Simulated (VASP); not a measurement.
# BaSr (Cmmm) in VASP: single point with PBEsol

Aim: the single point of BaSr with PBEsol.

Everything below comes from runs of VASP 6.6.1. Logs are shortened: lines on timing, memory, paths and dates and some standing lists are left out, and cuts for length are marked.

## (1) The cell of the first run

It takes space group Cmmm (No. 65, orthorhombic). The conventional cell has a = 5.017 Å, b = 6.931 Å, c = 6.921 Å, α = 90.00°, β = 90.00°, γ = 90.00°. Ba (site symmetry mmm) has 8 Sr at 4.27 to 4.90 Å and 6 Ba at 4.28 to 5.02 Å within 5.6 Å. Sr (site symmetry mmm) has 8 Ba at 4.27 to 4.90 Å and 6 Sr at 4.28 to 5.02 Å within 5.6 Å.

## (2) Single point, PBEsol

File INCAR:

```
SYSTEM = BaSr
  ALGO = Normal
  EDIFF = 1E-6
  ENCUT = 520
  GGA = PS
  ISIF = 2
  ISMEAR = -1
  LASPH = .TRUE.
  LCHARG = .FALSE.
  LREAL = .FALSE.
  LWAVE = .FALSE.
  NBANDS = 17
  NELM = 80
  PREC = Accurate
  SIGMA = 0.1
```

File KPOINTS:

```
k-points
0
G
  8 8 5
  0 0 0
```

File POSCAR:

```
BaSr
1.0
    2.5086023700     -3.4657214600      0.0000000000
    2.5086023700      3.4657214600      0.0000000000
    0.0000000000      0.0000000000      6.9208264000
Ba Sr
1 1
Direct
    0.0000000000      0.0000000000      0.0000000000
    0.5000000000      0.5000000000      0.5000000000
```

Potentials or basis: VASP PAW PBE potentials, release 64 (Ba_sv, Sr_sv).

The run is started by

```sh
$ cat potpaw_PBE.64/Ba_sv/POTCAR potpaw_PBE.64/Sr_sv/POTCAR > POTCAR
$ mpirun -np 1 vasp_std > vasp.out
```

OUTCAR:

```text
SYSTEM = BaSr
   EDIFF = 1E-6
   ENCUT = 520
   GGA = PS
   ISIF = 2
   ISMEAR = -1
   LASPH = .TRUE.
   LREAL = .FALSE.
   NELM = 80
   PREC = Accurate

 ion  position               nearest neighbor table
   1  0.000  0.000  0.000-   2 4.27   2 4.27   2 4.27   2 4.27   2 4.90   2 4.90   2 4.90   2 4.90

   2  0.500  0.500  0.500-   1 4.27   1 4.27   1 4.27   1 4.27   1 4.90   1 4.90   1 4.90   1 4.90

  LATTYP: Found a base centered orthorhombic cell.
 ALAT       =     5.0172047400
 B/A-ratio  =     1.3815347946
 C/A-ratio  =     1.3794187717

  Lattice vectors:

 A1 = (   2.5086023700,  -3.4657214600,   0.0000000000)
 A2 = (   2.5086023700,   3.4657214600,   0.0000000000)
 A3 = (   0.0000000000,   0.0000000000,   6.9208264000)

Analysis of symmetry for initial positions (statically):
=====================================================================
 Subroutine PRICEL returns:
 Original cell was already a primitive cell.

 Routine SETGRP: Setting up the symmetry group for a
 base centered orthorhombic supercell.

 Subroutine GETGRP returns: Found  8 space group operations
 (whereof  8 operations were pure point group operations)
 out of a pool of  8 trial point group operations.

The static configuration has the point symmetry D_2h.

Analysis of symmetry for dynamics (positions and initial velocities):
=====================================================================
 Subroutine PRICEL returns:
 Original cell was already a primitive cell.

 Routine SETGRP: Setting up the symmetry group for a
 base centered orthorhombic supercell.

 Subroutine GETGRP returns: Found  8 space group operations
 (whereof  8 operations were pure point group operations)
 out of a pool of  8 trial point group operations.

The dynamic configuration has the point symmetry D_2h.

 Subroutine INISYM returns: Found  8 space group operations
 (whereof  8 operations are pure point group operations),
 and found     1 'primitive' translations

----------------------------------------------------------------------------------------

                                     Primitive cell

  volume of cell :     120.3409

  direct lattice vectors                    reciprocal lattice vectors
     2.508602370 -3.465721460  0.000000000     0.199314170 -0.144270105  0.000000000
     2.508602370  3.465721460  0.000000000     0.199314170  0.144270105  0.000000000
     0.000000000  0.000000000  6.920826400     0.000000000  0.000000000  0.144491415

  length of vectors
     4.278353783  4.278353783  6.920826400     0.246048779  0.246048779  0.144491415

  position of ions in fractional coordinates (direct lattice)
     0.000000000  0.000000000  0.000000000
     0.500000000  0.500000000  0.500000000

  ion indices of the primitive-cell ions
   primitive index   ion index
                 1           1
                 2           2

----------------------------------------------------------------------------------------

 KPOINTS: k-points

Automatic generation of k-mesh.
 Grid dimensions read from file:
 generate k-points for:    8    8    5

 Generating k-lattice:

  Cartesian coordinates                     Fractional coordinates (reciprocal lattice)
     0.024914271 -0.018033763  0.000000000     0.125000000  0.000000000  0.000000000
     0.024914271  0.018033763  0.000000000     0.000000000  0.125000000  0.000000000
     0.000000000  0.000000000  0.028898283     0.000000000  0.000000000  0.200000000

  Length of vectors
     0.030756097  0.030756097  0.028898283

  Shift w.r.t. Gamma in fractional coordinates (k-lattice)
     0.000000000  0.000000000  0.000000000

 Subroutine IBZKPT returns following result:
 ===========================================

 Found     63 irreducible k-points:

 Following reciprocal coordinates:
            Coordinates               Weight
  0.000000  0.000000  0.000000      1.000000
  0.125000  0.000000  0.000000      4.000000
  0.250000  0.000000  0.000000      4.000000
  0.375000 -0.000000  0.000000      4.000000
  0.500000  0.000000  0.000000      2.000000
  0.125000  0.125000  0.000000      2.000000
[... 16 lines left out ...]
  0.125000  0.000000  0.200000      8.000000
  0.250000  0.000000  0.200000      8.000000
 [... further k-points ...]
   k-points           NKPTS =     63   k-points in BZ     NKDIM =     63   number of bands    NBANDS=     17
   number of dos      NEDOS =    301   number of ions     NIONS =      2
   total plane-waves  NPLWV =  55296
   dimension x,y,z NGX =    32 NGY =   32 NGZ =   54
   dimension x,y,z NGXF=    64 NGYF=   64 NGZF=  108
   ions per type =               1   1
   NGX,Y,Z   is equivalent  to a cutoff of  12.43, 12.43, 12.97 a.u.
   NGXF,Y,Z  is equivalent  to a cutoff of  24.87, 24.87, 25.94 a.u.
 SYSTEM =  BaSr
   PREC   = accura    normal or accurate (medium, high low for compatibility)
   ISTART =      0    job   : 0-new  1-cont  2-samecut
   ICHARG =      2    charge: 1-file 2-atom 10-const
   ISPIN  =      1    spin polarized calculation?
   LNONCOLLINEAR =      F non collinear calculations
   LSORBIT =      F    spin-orbit coupling
   LASPH  =      T    aspherical Exc in radial PAW
   ENCUT  =  520.0 eV  38.22 Ry    6.18 a.u.   7.95  7.95 12.87*2*pi/ulx,y,z
   NELM   =     80;   NELMIN=  2; NELMDL= -5     # of ELM steps
   EDIFF  = 0.1E-05   stopping-criterion for ELM
   LREAL  =      F    real-space projection
   EDIFFG = 0.1E-04   stopping-criterion for IOM
   NSW    =      0    number of steps for IOM
   IBRION =     -1    ionic relax: 0-MD 1-quasi-New 2-CG
   NFREE  =      0    steps in history (QN), initial steepest desc. (CG)
   ISIF   =      2    stress and relaxation
   ISYM   =      2    0-nonsym 1-usesym 2-fastsym
   POTIM  = 0.5000    time-step for ionic-motion
   TEBEG  =    0.0;   TEEND  =   0.0 temperature during run
   PSTRESS=    0.0 pullay stress
   NELECT =      20.0000    total number of electrons
   NUPDOWN=      -1.0000    fix difference up-down
   EMIN   =  10.00;   EMAX   =-10.00  energy-range for DOS
   EFERMI =   0.00;   METHOD = LEGACY
   ISMEAR =    -1;   SIGMA  =   0.10  broadening in eV -4-tet -1-fermi 0-gaus
   EFERMI_NEDOS =   21; number of points for ismear=-14 and -15
   IALGO  =     38    algorithm
   IMIX   =      4    mixing-type and parameters
     AMIX     =   0.40;   BMIX     =  1.00
     AMIX_MAG =   1.60;   BMIX_MAG =  1.00
  volume/ion in A,a.u.               =      60.17       406.05
  Fermi-wavevector in a.u.,A,eV,Ry     =   0.900078  1.700902 11.022640  0.810141
  Thomas-Fermi vector in A             =   2.022992
   LORBIT       =      0    0 simple, 1 ext, 2 COOP (PROOUT), +10 PAW based schemes
   GGA     = PS    functional components
   LHFCALC =     F    Hartree Fock is set to
   AEXX    =    0.0000 exact exchange contribution
   IVDW    =     0    specifies the selected vdW correction
   LEPSILON=     F    determine dielectric tensor
   LRPA    =     F    only Hartree local field effects (RPA)
 non-spin polarized calculation
  energy-cutoff  :      520.00
  volume of cell :      120.34
 maximum number of plane-waves:      3268
   NGX = 15   NGY = 15   NGZ = 25

 number of electron      19.9999998 magnetization

 Free energy of the ion-electron system (eV)
  ---------------------------------------------------
  ext. energy  EPLUGINS =         0.00000000
  ---------------------------------------------------
  free energy    TOTEN  =        -3.99684453 eV

  energy without entropy =       -3.91104185  energy(sigma->0) =       -3.95394319

 E-fermi :   1.4489     XC(G=0):  -7.4081

 val. band max:        1.4432318793   @ k =   0.3750  -0.0000   0.0000
 cond. band min:       1.4561358163   @ k =  -0.3750   0.2500   0.0000
 fundamental gap:      0.0129039369
 Fermi energy:         1.4489190801

 k-point     1 :       0.0000    0.0000    0.0000
  band No.  band energies     occupation
      1     -35.1607      2.00000
      2     -27.3912      2.00000
      3     -17.1631      2.00000
      4     -17.1167      2.00000
      5     -17.0727      2.00000
      6     -12.5757      2.00000
[... 9 lines left out ...]
     16       4.7756      0.00000
     17       4.8388      0.00000

 k-point     2 :       0.1250    0.0000    0.0000
  band No.  band energies     occupation
      1     -35.1600      2.00000
      2     -27.3875      2.00000
      3     -17.1611      2.00000
      4     -17.1248      2.00000
      5     -17.0803      2.00000
      6     -12.5695      2.00000
[... 9 lines left out ...]
     16       4.5356      0.00000
     17       4.6966      0.00000

 k-point     3 :       0.2500    0.0000    0.0000
  band No.  band energies     occupation
      1     -35.1582      2.00000
      2     -27.3784      2.00000
      3     -17.1561      2.00000
      4     -17.1532      2.00000
      5     -17.0895      2.00000
      6     -12.5678      2.00000
[... 9 lines left out ...]
     16       4.3560      0.00000
     17       4.7935      0.00000

 k-point     4 :       0.3750   -0.0000    0.0000
  band No.  band energies     occupation
      1     -35.1565      2.00000
      2     -27.3693      2.00000
      3     -17.1869      2.00000
      4     -17.1511      2.00000
      5     -17.0929      2.00000
      6     -12.6997      2.00000
[... 9 lines left out ...]
     16       5.0194      0.00000
     17       5.0566      0.00000
[... 343 lines left out ...]
      1     -35.1607      2.00000
      2     -27.3912      2.00000
      3     -17.1623      2.00000
      4     -17.1166      2.00000
      5     -17.0727      2.00000
      6     -12.5797      2.00000
[... 9 lines left out ...]
     16       4.7219      0.00000
     17       4.7747      0.00000

 k-point    23 :       0.1250    0.0000    0.2000
  band No.  band energies     occupation
      1     -35.1600      2.00000
      2     -27.3875      2.00000
      3     -17.1604      2.00000
      4     -17.1248      2.00000
      5     -17.0803      2.00000
      6     -12.5728      2.00000
[... 9 lines left out ...]
     16       4.5081      0.00000
     17       4.7295      0.00000

 k-point    24 :       0.2500    0.0000    0.2000
  band No.  band energies     occupation
      1     -35.1582      2.00000
      2     -27.3784      2.00000
      3     -17.1560      2.00000
      4     -17.1533      2.00000
      5     -17.0895      2.00000
      6     -12.5674      2.00000
[... 9 lines left out ...]
     16       4.5256      0.00000
     17       4.7393      0.00000

 [... further k-points ...]
[... 5 lines left out ...]
  --------------------------------------------------------------------------------------
  -------------------------------------------------------------------------------------
  Total       -0.6578971     -0.6518473     -0.6314122      0.0000000      0.0000000      0.0000000
  in kB       -8.7590125     -8.6784665     -8.4064014      0.0000000      0.0000000      0.0000000
  external PRESSURE =      -8.6146268 kB  Pullay stress =       0.0000000 kB

 VOLUME and BASIS-vectors are now :
 -----------------------------------------------------------------------------
  energy-cutoff  :      520.00
  volume of cell :      120.34
      direct lattice vectors                 reciprocal lattice vectors
     2.508602370 -3.465721460  0.000000000     0.199314170 -0.144270105  0.000000000
     2.508602370  3.465721460  0.000000000     0.199314170  0.144270105  0.000000000
     0.000000000  0.000000000  6.920826400     0.000000000  0.000000000  0.144491415

 POSITION                                       TOTAL-FORCE (eV/Angst)
 -----------------------------------------------------------------------------------
      0.00000      0.00000      0.00000        -0.000000      0.000000      0.000000
      2.50860      0.00000      3.46041         0.000000     -0.000000      0.000000
 -----------------------------------------------------------------------------------
    total drift:                                0.000000      0.000000     -0.000000

  FREE ENERGIE OF THE ION-ELECTRON SYSTEM (eV)
  ---------------------------------------------------
  free  energy   TOTEN  =        -3.9968445295 eV

  energy  without entropy=       -3.9110418547  energy(sigma->0) =       -3.95394319
```

Wall time 71 s (1 thread of Oxide Virtual Turin-like, shared host); peak memory 0.28 GiB.

What came out:

```
Free energy            : -3.9968 eV
Pressure               : -0.9 GPa
Band gap on the k mesh : zero (bands 10 and 11 overlap by 0.67 eV)
```

Levels at points of the mesh, in eV from the Fermi level:
```
           k point  band 6  band 7  band 8  band 9  band 10  band 11  band 12  band 13  band 14  band 15
(0.00, 0.00, 0.00)  -14.02  -13.85  -13.78   -3.20    -0.89     0.77     0.77     2.02     2.09     2.17
(0.50, 0.00, 0.00)  -14.20  -13.98  -13.82   -0.84    -0.69     0.16     0.57     0.93     1.28     3.16
(0.50, 0.50, 0.00)  -14.22  -14.04  -13.94   -0.98    -0.30    -0.30     0.68     0.83     3.40     3.59
```

Caveat: the PAW data sets were made with another functional, which shifts forces and pressure a little; spin-orbit coupling is left out, which moves the levels of the heavy elements.
